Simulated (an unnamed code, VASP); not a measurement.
# Si24O49 (start site: O_i (6-fold void)): VASP beside the unnamed code, part 2 of 2

Aim: how closely do two programs agree when they are given the same cell, functional and k mesh? The cell is taken from a series of runs on this material, whose earlier steps may have relaxed, scaled, displaced or heated it; both programs get it as it stands.

VASP 6.6.1 and the unnamed code.

So far: Starting point; the unnamed code: single point, HSE06.

### Step 3. VASP: single point, HSE06

Level of this step: HSE06, spin-polarised from a ferromagnetic start; plane waves and PAW (Si, O) (VASP).

The same cell, functional and mesh now go to VASP, with its own data sets.

Lines of VASP's logs that name or quote its potential files are left out.

The run reads the wave functions of an earlier VASP run, which isn't shown here.

Contents of INCAR:

```
SYSTEM = Si24O49
PREC = Accurate
ENCUT = 520
EDIFF = 1E-06
NELM = 100
ISMEAR = 0
SIGMA = 0.01
LREAL = Auto
ALGO = Normal
LHFCALC = .TRUE.
AEXX = 0.25
GGA = PE
HFSCREEN = 0.208
LASPH = .TRUE.
NELECT = 389
NBANDS = 245
ISPIN = 2
MAGMOM = -0 0 -0 -0 -0 -0 0 -0 -0 -0 -0 -0 0 0 0 -0 0 0 -0 0 -0 -0 -0 0 0 -0 0 0 0 -0 -0 0 0 0 0.12 -0 0 0 -0 0 0 -0 -0 -0 -0 0 -0 -0 0 0.01 0 -0 -0 0 -0 -0 -0 0 0 -0 -0 0 0 0 0 0 0 0 0.02 0 0 -0 0.49
PRECFOCK = Fast
LORBIT = 11
LWAVE = .FALSE.
LCHARG = .FALSE.
ISIF = 2
NUPDOWN = 1
```

Contents of POSCAR:

```
Si24O49
1.0
    9.8964740142      0.0000000000      0.0000000000
   -4.9482370071      8.5705979042      0.0000000000
    0.0000000000      0.0000000000     10.8824821690
Si O
24 49
Direct
    0.9999248357      0.2336634318      0.1596982769
    0.2677891948      0.2616046011      0.9998359250
    0.2389682056      0.9931574959      0.3293394458
    0.9899950473      0.2299823573      0.6709445595
    0.2294407165      0.2478491559      0.4922642365
    0.2317480361      0.9912136188      0.8362384255
    0.0027093991      0.7326057653      0.1593439872
    0.2693477501      0.7597538831      0.9962553170
    0.2270717788      0.4982254591      0.3282379699
    0.9979081536      0.7332743828      0.6669745550
    0.2597554685      0.7587111351      0.4995726048
    0.2423144052      0.4963863009      0.8294229526
    0.5060593804      0.2399664187      0.1681438706
    0.7625810902      0.2598266896      0.9977291986
    0.7397731511      0.0007008362      0.3296377939
    0.5020688669      0.2231118875      0.6772269260
    0.7635102015      0.2637191037      0.4940775293
    0.7256541132      0.9921901352      0.8365296812
    0.5017341131      0.7317029644      0.1683398906
    0.7603163797      0.7577685824      0.0005562362
    0.7445014842      0.5051172820      0.3292055536
    0.4998509042      0.7321541716      0.6628509181
    0.7732518065      0.7721647216      0.4969701728
    0.7367950332      0.4978951542      0.8333228756
    0.0696595845      0.3700043317      0.2625527145
    0.2685718252      0.4105565113      0.4369484168
    0.1368471602      0.2081023517      0.1056074978
    0.2042712341      0.1211575290      0.3940212430
    0.4284463831      0.2912566993      0.0609260671
    0.3764000874      0.0793170182      0.2307494479
    0.0793954881      0.3658550190      0.7699768504
    0.2976622975      0.4201229138      0.9346803382
    0.1140071579      0.1894119438      0.6052938742
    0.2091375750      0.1264725936      0.8962755151
    0.4103266614      0.2935748319      0.5696403784
    0.3571739752      0.0663024683      0.7227486981
    0.0815997590      0.8651746295      0.2644045678
    0.2926390786      0.9207588579      0.4383447907
    0.1320487383      0.7017892720      0.0968935229
    0.1993622815      0.6278915404      0.3928698059
    0.4266492795      0.7877275666      0.0623085988
    0.3690708734      0.5732122689      0.2322220077
    0.0712819391      0.8585342038      0.7775885734
    0.3005661580      0.9220533008      0.9359185136
    0.1290300554      0.7040603090      0.6056088700
    0.2175452786      0.6310643850      0.8888136578
    0.4198173423      0.7850826250      0.5589314992
    0.3730035750      0.5666520842      0.7219187829
    0.5792720984      0.3737142103      0.2730041952
    0.7976190839      0.4265015568      0.4354752231
    0.6396139885      0.2128747434      0.1088454953
    0.7100856807      0.1329987632      0.3891779028
    0.9250084537      0.2833601389      0.0496599721
    0.8704651282      0.0745267085      0.2234897646
    0.5734801511      0.3593672407      0.7750851996
    0.7954439208      0.4209113812      0.9346582886
    0.6200963840      0.2028927912      0.5927924596
    0.6927998015      0.1231961996      0.8947701277
    0.9160879783      0.2879492163      0.5656968347
    0.8606829743      0.0720558223      0.7337736639
    0.5790596450      0.8654245791      0.2722661889
    0.8024966512      0.9332480146      0.4370896395
    0.6307418654      0.6982366135      0.1079697005
    0.7260338903      0.6441112659      0.3890583140
    0.9242776220      0.7898845217      0.0570809632
    0.8730450115      0.5722006804      0.2217343784
    0.5688179636      0.8618596993      0.7702189986
    0.7821613653      0.9166053308      0.9411858608
    0.6361696361      0.7125875676      0.5991071359
    0.7034511421      0.6257136949      0.8944307697
    0.9304918516      0.8006201307      0.5636458908
    0.8610495155      0.5712169469      0.7229080126
    0.5274466373      0.4291030453      0.5305084305
```

Contents of KPOINTS:

```
Automatic mesh
0
Gamma
1 1 1
0 0 0
```

Potentials, in the order of the species: Si and O (PBE family, release 64).

Launch:

```console
> export OMP_NUM_THREADS=3
> mpirun -np 1 vasp_gam
```

Numbers of over 12 decimals in the logs are rounded to 6 here.

Log:

```text
[banner, memory and clock lines left out]
running    1 mpi-ranks, on    1 nodes
[...]
Offloading initialized ...    1 GPUs detected
[...]
LDA part: xc-table for (Slater+PW92), standard interpolation
 found WAVECAR, reading the header
 POSCAR, INCAR and KPOINTS ok, starting setup
[...]
reading WAVECAR
 the WAVECAR file was read successfully
 initial charge from wavefunction
 entering main loop
       N       E                     dE             d eps       ncg     rms          rms(c)
DAV:   1    -0.705669983654E+03   -0.70567E+03   -0.11628E+01  1112   0.883E+00    0.159E+01
DAV:   2    -0.705774684329E+03   -0.10470E+00   -0.55214E-01  1168   0.169E+00    0.115E+01
DAV:   3    -0.705739559441E+03    0.35125E-01   -0.69878E-02  1168   0.618E-01    0.689E+00
DAV:   4    -0.705731148437E+03    0.84110E-02   -0.13995E-02  1152   0.258E-01    0.395E+00
[...]
DAV:  11    -0.705726711087E+03    0.32086E-05   -0.33773E-06   936   0.864E-03    0.769E-02
DAV:  12    -0.705726709978E+03    0.11085E-05   -0.16087E-06   776   0.629E-03    0.443E-02
DAV:  13    -0.705726709571E+03    0.40696E-06   -0.10101E-06   752   0.477E-03
   1 F= -.70572671E+03 E0= -.70572671E+03  d E =-.343839E-15  mag=     1.0000
```

OUTCAR, selected parts (step 3):

```text
  Total       -3.8620733     -3.2203099     -3.6299047      1.0756663     -1.5836812     -0.6807312
  in kB       -6.7036530     -5.5897022     -6.3006627      1.8671043     -2.7488988     -1.1815896
  external PRESSURE =      -6.1980060 kB  Pullay stress =       0.0000000 kB

 POSITION                                       TOTAL-FORCE (eV/Angst)
 -----------------------------------------------------------------------------------
      8.73951      2.00264      1.73791         0.012699     -0.002827     -0.000191
      1.35569      2.24211     10.88070         0.012090      0.008590     -0.009127
     -2.54944      8.51195      3.58403        -0.030913      0.048535      0.019269
      8.65945      1.97109      7.30154         0.027230     -0.014081     -0.008134
      1.04424      2.12422      5.35706         0.064298     -0.029653      0.048880
     -2.61127      8.49529      9.10035        -0.017352      0.015081     -0.018122
     -3.59829      6.27887      1.73406         0.008226     -0.008326      0.016892
[...]
-1.13397      5.38141      4.27540         0.020572      0.014025      0.016249
      0.32446      6.75130      0.67807        -0.007589     -0.020525      0.013014
      0.81611      4.91277      2.52715        -0.009562      0.027983      0.005171
     -3.54279      7.35815      8.46209         0.018898     -0.010861     -0.011920
     -1.58799      7.90255     10.18512        -0.010172     -0.027806     -0.004115
     -2.20691      6.03422      6.59053        -0.004723      0.022499     -0.013961
[...]
-----------------------------------------------------------------------------------
    total drift:                                0.000675     -0.000651     -0.046842

  FREE ENERGIE OF THE ION-ELECTRON SYSTEM (eV)
  ---------------------------------------------------
  free  energy   TOTEN  =      -705.7267095712 eV

  energy  without entropy=     -705.7267095712  energy(sigma->0) =     -705.72670957

 magnetization (x)
# of ion       s       p       d       tot
------------------------------------------
    1       -0.000   0.000   0.000  -0.000
    2       -0.000   0.000   0.000   0.000
    3       -0.000  -0.000   0.000  -0.000
    4       -0.000  -0.000   0.000  -0.000
    5       -0.001  -0.002   0.000  -0.002
    6       -0.000   0.000   0.000  -0.000
    7       -0.000   0.000   0.000   0.000
    8       -0.000  -0.000   0.000  -0.000
    9       -0.000  -0.000   0.000  -0.000
   10       -0.000   0.000   0.000  -0.000
   11       -0.000  -0.000   0.000  -0.000
   12       -0.000  -0.000   0.000  -0.000
   13        0.000   0.000   0.000   0.000
[...]
--------------------------------------------------
tot          0.015   0.827   0.000   0.842

[... 3 further parts left out ...]
[key lines of the parts left out:]
E-fermi :  -0.2237
```

The run ends at a pressure of -0.62 GPa, with forces up to 0.61 eV/Å.

### Step 4. Side by side

Known differences besides the potentials themselves: exact exchange at q = 0 is treated differently, which shows on coarse meshes; VASP keeps PBE cores, the unnamed code makes them for the functional; fixed occupations in the unnamed code, narrow Gaussian smearing in VASP; the cutoff is 420 eV in the unnamed code and 520 eV in VASP (PREC = Accurate, projectors in real space); VASP takes a coarser grid for exact exchange (PRECFOCK = Fast); site moments are counted in spheres of each program's own size. Total energies have different zeros and are not compared.

Compared:

| quantity | unnamed code | VASP | difference |
| --- | --- | --- | --- |
| total moment, fixed by the input (μB) | 1.00 | 1.00 | 0.00 |
| moment on O73 (μB) | 0.49 | 0.66 | -0.16 |
| moment on O35 (μB) | 0.12 | 0.15 | -0.03 |

Forces on 7 of the 73 atoms, those with the largest forces and the largest differences (eV/Å; atoms numbered as in POSCAR):

| atom | unnamed code x, y, z | VASP x, y, z |
| --- | --- | --- |
| Si3 | -0.001, 0.024, 0.007 | -0.031, 0.049, 0.019 |
| Si5 | 0.026, -0.004, 0.021 | 0.064, -0.030, 0.049 |
| Si16 | -0.022, 0.001, -0.018 | -0.052, -0.044, -0.037 |
| O26 | -0.017, 0.015, -0.016 | -0.038, 0.022, -0.050 |
| O35 | -0.002, 0.005, -0.011 | -0.211, -0.491, 0.168 |
| O69 | 0.028, 0.011, -0.018 | 0.021, 0.029, -0.042 |
| O73 | 0.010, -0.003, 0.005 | 0.231, 0.533, -0.191 |

The forces differ by 59 meV/Å r.m.s., where the r.m.s. force is 0.008 eV/Å in the unnamed code and 0.059 eV/Å in VASP: the atoms lie near their places of rest in the unnamed code, so a percentage would say little (all taken over all components). The cell carries a charge of +1 e against a uniform background, so its pressure also hangs on how the neutralising background is counted, and in a defect's cell a gap may be the spacing between its levels.

### Step 5. Results

* r.m.s. force difference (single point, HSE06): 59 meV/Å

In words: The r.m.s. force difference is 59 meV/Å (single point, HSE06), beyond the 12 meV/Å picked in this series as the mark of a large difference. What causes the difference of the single point, HSE06 pair stays open here. How closely two codes agree says nothing of how well the functional describes the real material.

[Lines on the potential files, build, host, timing and source positions are cut from VASP's logs without a mark.]

[Logs are printed without paths, hosts, clocks, repeated set-up lines and the standing remarks that a program may print on its own settings, such as how far it seeks lower states.]

[Hosts, paths, dates, database ids (printed as entryN), source tags and the programs' standing remarks are cut or masked in the printed files.]

[VASP runs that did not converge can be left out without a line of their own.]
